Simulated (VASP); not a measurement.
# LaInPt: structure and properties in VASP, part 4 of 4

Wanted: the relaxed cell of LaInPt and its properties. The start is a computed cell from the Materials Project.

VASP 6.6.1; AM05; plane waves and PAW (La, In_d, Pt).

Still holding for the runs below: Spin-orbit coupling is off here; with elements this heavy it splits and shifts levels by tenths of an eV or more.

So far. Step 5 (Band structure (AM05)): There is no gap at this level. Step 6 (Density of states (AM05)): The finer mesh and the other smearing move the Fermi level by +0.00 eV from the 4×4×6 run, a small shift, which tests the Fermi level alone. Of the states within 0.3 eV of the Fermi level, the largest shares in the PAW spheres are In p 12 %, Pt p 11 % and Pt d 11 %. The rest lies in smaller channels or between the spheres. The relaxed cell has a = 7.635, c = 4.130 Å (conventional setting).

## 7. Independent-particle dielectric function (AM05)

LOPTICS sums transitions from filled to empty bands. NBANDS is raised for it.

Contents of INCAR:

```
SYSTEM = LaInPt
PREC = Accurate
ENCUT = 400
EDIFF = 1E-06
NELM = 100
ISMEAR = 1
SIGMA = 0.2
LREAL = .FALSE.
ALGO = Normal
GGA = AM
NBANDS = 123
LASPH = .TRUE.
LORBIT = 11
LWAVE = .FALSE.
LCHARG = .FALSE.
KPAR = 8
LOPTICS = .TRUE.
NEDOS = 1500
CSHIFT = 0.1
```

Contents of POSCAR:

```
LaInPt
1.0
    7.6351507519      0.0000000000      0.0000000000
   -3.8175753760      6.6122345129      0.0000000000
    0.0000000000      0.0000000000      4.1296839806
La In Pt
3 3 3
Direct
    0.4111913270      0.4111913270      0.5000000000
    0.0000000000      0.5888086730      0.5000000000
    0.5888086730      0.0000000000      0.5000000000
    0.7528061841      0.7528061841      0.0000000000
    0.2471938159      0.0000000000      0.0000000000
    0.0000000000      0.2471938159      0.0000000000
    0.6666666700      0.3333333300      0.0000000000
    0.3333333300      0.6666666700      0.0000000000
    0.0000000000      0.0000000000      0.5000000000
```

Contents of KPOINTS:

```
Automatic mesh
0
Gamma
5 5 8
0 0 0
```

Potentials, in the order of the species: La, In_d and Pt (PBE family, release 64).

The run is started by

```console
> mpirun -np 8 vasp_std
```

The log of the run:

```text
[... set-up lines as in an earlier step ...]
 entering main loop
       N       E                     dE             d eps       ncg     rms          rms(c)
DAV:   1     0.105264125375E+04    0.10526E+04   -0.25606E+04  7639   0.105E+03
DAV:   2     0.229192593991E+03   -0.82345E+03   -0.66237E+03  6246   0.262E+02
DAV:   3    -0.250280974991E+02   -0.25422E+03   -0.22493E+03  6278   0.137E+02
DAV:   4    -0.520286020562E+02   -0.27001E+02   -0.25836E+02  7701   0.475E+01
DAV:   5    -0.544126297637E+02   -0.23840E+01   -0.23242E+01 10404   0.121E+01    0.145E+01
DAV:   6    -0.529241227043E+02    0.14885E+01   -0.58040E+00 10084   0.123E+01    0.636E+00
DAV:   7    -0.520670678458E+02    0.85705E+00   -0.11525E+00  9756   0.505E+00    0.382E+00
DAV:   8    -0.519694768452E+02    0.97591E-01   -0.21744E-01  9708   0.162E+00    0.133E+00
DAV:   9    -0.519543500647E+02    0.15127E-01   -0.44685E-02  9124   0.107E+00    0.628E-01
DAV:  10    -0.519529392599E+02    0.14108E-02   -0.47719E-03  8980   0.291E-01    0.286E-01
DAV:  11    -0.519524269533E+02    0.51231E-03   -0.11589E-03  9508   0.159E-01    0.625E-02
DAV:  12    -0.519523881570E+02    0.38796E-04   -0.24795E-04  9812   0.596E-02    0.356E-02
DAV:  13    -0.519523790274E+02    0.91297E-05   -0.42511E-05  9180   0.294E-02    0.734E-03
DAV:  14    -0.519523792668E+02   -0.23947E-06   -0.64011E-06  8796   0.757E-03
   1 F= -.51952379E+02 E0= -.51949965E+02  d E =-.724349E-02
 optical routines
 imaginary and real dielectric function
 recalculating local potential from charge density
 direction            1
 direction            2
 direction            3
```

Wall time 84 s (8 MPI ranks of Intel Xeon 6975P-C (Granite Rapids), shared host); peak memory 7.1 GiB.

From OUTCAR (step 7):

```text
   k-points           NKPTS =     25   k-points in BZ     NKDIM =     25   number of bands    NBANDS=    123

   NELECT =     102.0000    total number of electrons

 E-fermi :   9.4359

 k-point     1 :       0.0000    0.0000    0.0000
  band No.  band energies     occupation
    ...
     45       6.7755      2.00000
     46       7.2597      2.00000
     47       7.2597      2.00000
     48       7.4628      2.00000
     49       7.4628      2.00000
     50      10.1956     -0.00000
     51      10.1956     -0.00000
     52      10.2465     -0.00000
     53      10.3898     -0.00000
     54      10.5618     -0.00000
    ...

  Total       -0.0980778     -0.0980778      0.3634823      0.0000000      0.0000000      0.0000000
  in kB       -0.7537001     -0.7537001      2.7932590      0.0000000      0.0000000      0.0000000
  external PRESSURE =       0.4286196 kB  Pullay stress =       0.0000000 kB

 POSITION                                       TOTAL-FORCE (eV/Angst)
 -----------------------------------------------------------------------------------
      1.56975      2.71889      2.06484         0.056044      0.097071      0.000000
     -2.24782      3.89334      2.06484         0.056044     -0.097071      0.000000
      4.49564      0.00000      2.06484        -0.112088      0.000000      0.000000
      2.87389      4.97773      0.00000        -0.016161     -0.027992      0.000000
      1.88736      0.00000      0.00000         0.032323     -0.000000      0.000000
     -0.94368      1.63450      0.00000        -0.016161      0.027992      0.000000
      3.81758      2.20408      0.00000         0.000000     -0.000000      0.000000
     -0.00000      4.40816      0.00000         0.000000     -0.000000      0.000000
      0.00000      0.00000      2.06484         0.000000      0.000000      0.000000
 -----------------------------------------------------------------------------------
    total drift:                                0.000001      0.000001      0.000001

  FREE ENERGIE OF THE ION-ELECTRON SYSTEM (eV)
  ---------------------------------------------------
  free  energy   TOTEN  =       -51.9523792668 eV

  energy  without entropy=      -51.9451357807  energy(sigma->0) =      -51.94996477

 plasma frequency squared (from intraband transitions) (eV^2)
  --------------------------------------------------------------------------------------
       8.632      -0.000      -0.000
      -0.000       8.632       0.000
       0.000       0.000      28.814

[... 7 parts as in an earlier step ...]

[... 9 further parts left out ...]
```

These are independent-particle spectra without excitons or local fields, and fine structure depends on the mesh and on CSHIFT. The intraband (Drude) part is not in this spectrum.

Numbers from this step:

| Property | Result |
| --- | --- |
| SCF cycles | 14 |
| bands | 123 |
| free energy (TOTEN) | -51.9524 eV |
| energy at zero smearing | -51.9500 eV |
| Fermi energy | 9.436 eV |
| pressure | 0.04286 GPa |

The imaginary dielectric function has structure finer than the step of the table below, so its rows give means over 1 eV, whole bins alone (the curve runs from 0 to 25.0 eV). Peaks (eV: height): xx 0.2: 115; zz 0.4: 99.8.

The imaginary dielectric function by photon energy; means over each step:

```
photon energy (eV)     xx     zz
                 1   34.5   26.1
                 2   20.7   15.2
                 3   11.9   13.0
                 4   10.8   12.6
                 5   8.78   9.12
                 6   5.43   6.04
                 7   3.92   4.10
                 8   3.74   3.66
                 9   2.25   2.35
                10   1.54   1.45
                11   1.35   1.43
                12   1.10   1.06
                13  0.829  0.831
                14  0.724  0.775
                15  0.759  0.739
                16   1.12  0.953
                17   1.85   1.60
                18   1.78   1.91
                19   1.63   1.72
                20   1.57   1.52
                21   1.11   1.09
                22  0.866  0.958
                23  0.479  0.437
                24  0.538  0.551
```

The real dielectric function by photon energy:

```
photon energy (eV)       xx       zz
                 0      201      141
                 1     10.2     2.69
                 2   -0.374     4.26
                 3     1.43     6.24
                 4    0.182     1.40
                 5    -2.58    -1.79
                 6    -3.19    -3.12
                 7    -1.32    -1.64
                 8    -1.74    -1.89
                 9    -1.85    -1.75
                10   -0.968   -0.797
                11   -0.526   -0.594
                12   -0.344   -0.318
                13  -0.0421  -0.0463
                14    0.500    0.488
                15    0.729    0.570
                16     1.35     1.13
                17     1.03     1.46
                18    0.246    0.328
                19   0.0904    0.292
                20   -0.144   -0.344
                21   -0.191    0.164
                22   -0.360   -0.421
                23   -0.109  -0.0300
                24  -0.0142  0.00102
```

Force by atom:

```
atom  x (eV/Å)  y (eV/Å)  z (eV/Å)   size
 La1     0.056     0.097     0.000  0.112
 La2     0.056    -0.097     0.000  0.112
 La3    -0.112     0.000     0.000  0.112
 In4    -0.016    -0.028     0.000  0.032
 In5     0.032     0.000     0.000  0.032
 In6    -0.016     0.028     0.000  0.032
 Pt7     0.000     0.000     0.000  0.000
 Pt8     0.000     0.000     0.000  0.000
 Pt9     0.000     0.000     0.000  0.000
```

## 8. Results

* relaxed volume: 23.17 Å³/atom
* relaxed conventional cell a, b, c: 7.635, 7.635, 4.130 Å; angles 90.0, 90.0, 120.0°
* space group after relaxing, within 0.02 Å: P-62m (No. 189)
* band gap: none, a metal
* DOS at the Fermi level: 5.92 states/eV/cell

In words: With AM05, LaInPt relaxes to 23.17 Å³/atom in space group P-62m (held by the symmetry of the run) and comes out as a metal. Band structure (AM05): Of the bands kept, 6 cross the Fermi level on this path. Spin-orbit coupling is left out, and with elements this heavy it would split and shift bands near the Fermi level. The k-sampling is coarse for a metal, so the Fermi level, pressures and the shape of the cell carry errors. No search among competing phases was made, and a listed structure need not be the one stable at ambient conditions. All values are for a static lattice at zero temperature.

[Lines on the potential files, build, host, timing and source positions are cut from VASP's logs without a mark.]

[Logs are printed without paths, hosts, clocks, repeated set-up lines and the standing remarks that a program may print on its own settings, such as how far it seeks lower states.]

[Hosts, paths, dates, database ids (printed as entryN), source tags and the programs' standing remarks are cut or masked in the printed files.]

[A measured line is paired with the nearest computed mode of its activity, which favours agreement.]

[In band tables of VASP the shares of atoms and orbitals are scaled to a sum of 1 inside the atoms' spheres.]
